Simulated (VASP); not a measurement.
## YSi3Ir under changes of volume

One of the cells (17.402 Å³/atom); the others are scaled copies at fixed shape and fractional positions:

```
Ir Y Si
1.0
    -2.10175    2.10175    4.92442
     2.10175   -2.10175    4.92442
     2.10175    2.10175   -4.92442
Ir Y Si
1 1 3
Direct
  0.65201 0.65201 0.00000
  0.99834 0.99834 0.00000
  0.76467 0.26467 0.50000
  0.26467 0.76467 0.50000
  0.41432 0.41432 0.00000
```

The cell comes from a database or a generator and needn't be the stable form of this composition.

| Item | Value |
| --- | --- |
| Program | VASP 6.6.1 |
| Functional | PBE |
| Potentials or basis | VASP PAW PBE potentials, release 64 (Ir, Y_sv, Si) |
| Cutoff | 520 eV |
| k mesh | 9 × 9 × 9 |
| Occupations | fermi-dirac, width 0.05 eV |
| Spin | no spin polarisation |

| volume (Å³/atom) | energy over the lowest point (meV/atom) | pressure (GPa) | largest force (eV/Å) |
| --- | --- | --- | --- |
| 16.037 | 44.67 | 12.4 | 0.419 |
| 16.379 | 22.45 | 8.5 | 0.295 |
| 16.720 | 8.12 | 5.0 | 0.194 |
| 17.402 | 0.00 | -1.0 | 0.033 |
| 17.744 | 4.85 | -3.6 | 0.116 |
| 18.085 | ? | ? | ? |

Question: What does the run at 18.085 Å³/atom give?

Answer: Energy over the lowest point 14.85 meV/atom; pressure -5.8 GPa; largest force 0.196 eV/Å.

Worked out: A Birch-Murnaghan fit of order 3 (a polynomial in V^(-2/3)) to the other rows has its minimum at 17.28 Å³/atom with B0 = V·E''(V) = 141 GPa and B' = 4.3 at fixed shape and positions, which overstates the stiffness. It gives 14.86 meV/atom at 18.085 Å³/atom, against the run's 14.85, and -dE/dV = -5.8 GPa, against -5.8.

Energies are extrapolated to zero smearing.

Timing: 6 timed runs behind this (PBE equation of state; inputs of 5 atoms) took 4.6 to 8 min of wall time each (median 6.8 min), on one MPI rank of AMD EPYC 7R43 (Zen 3). Launch command: `mpirun -np 1 vasp_std > vasp.out`. The hosts were shared with other jobs, which can slow a run.
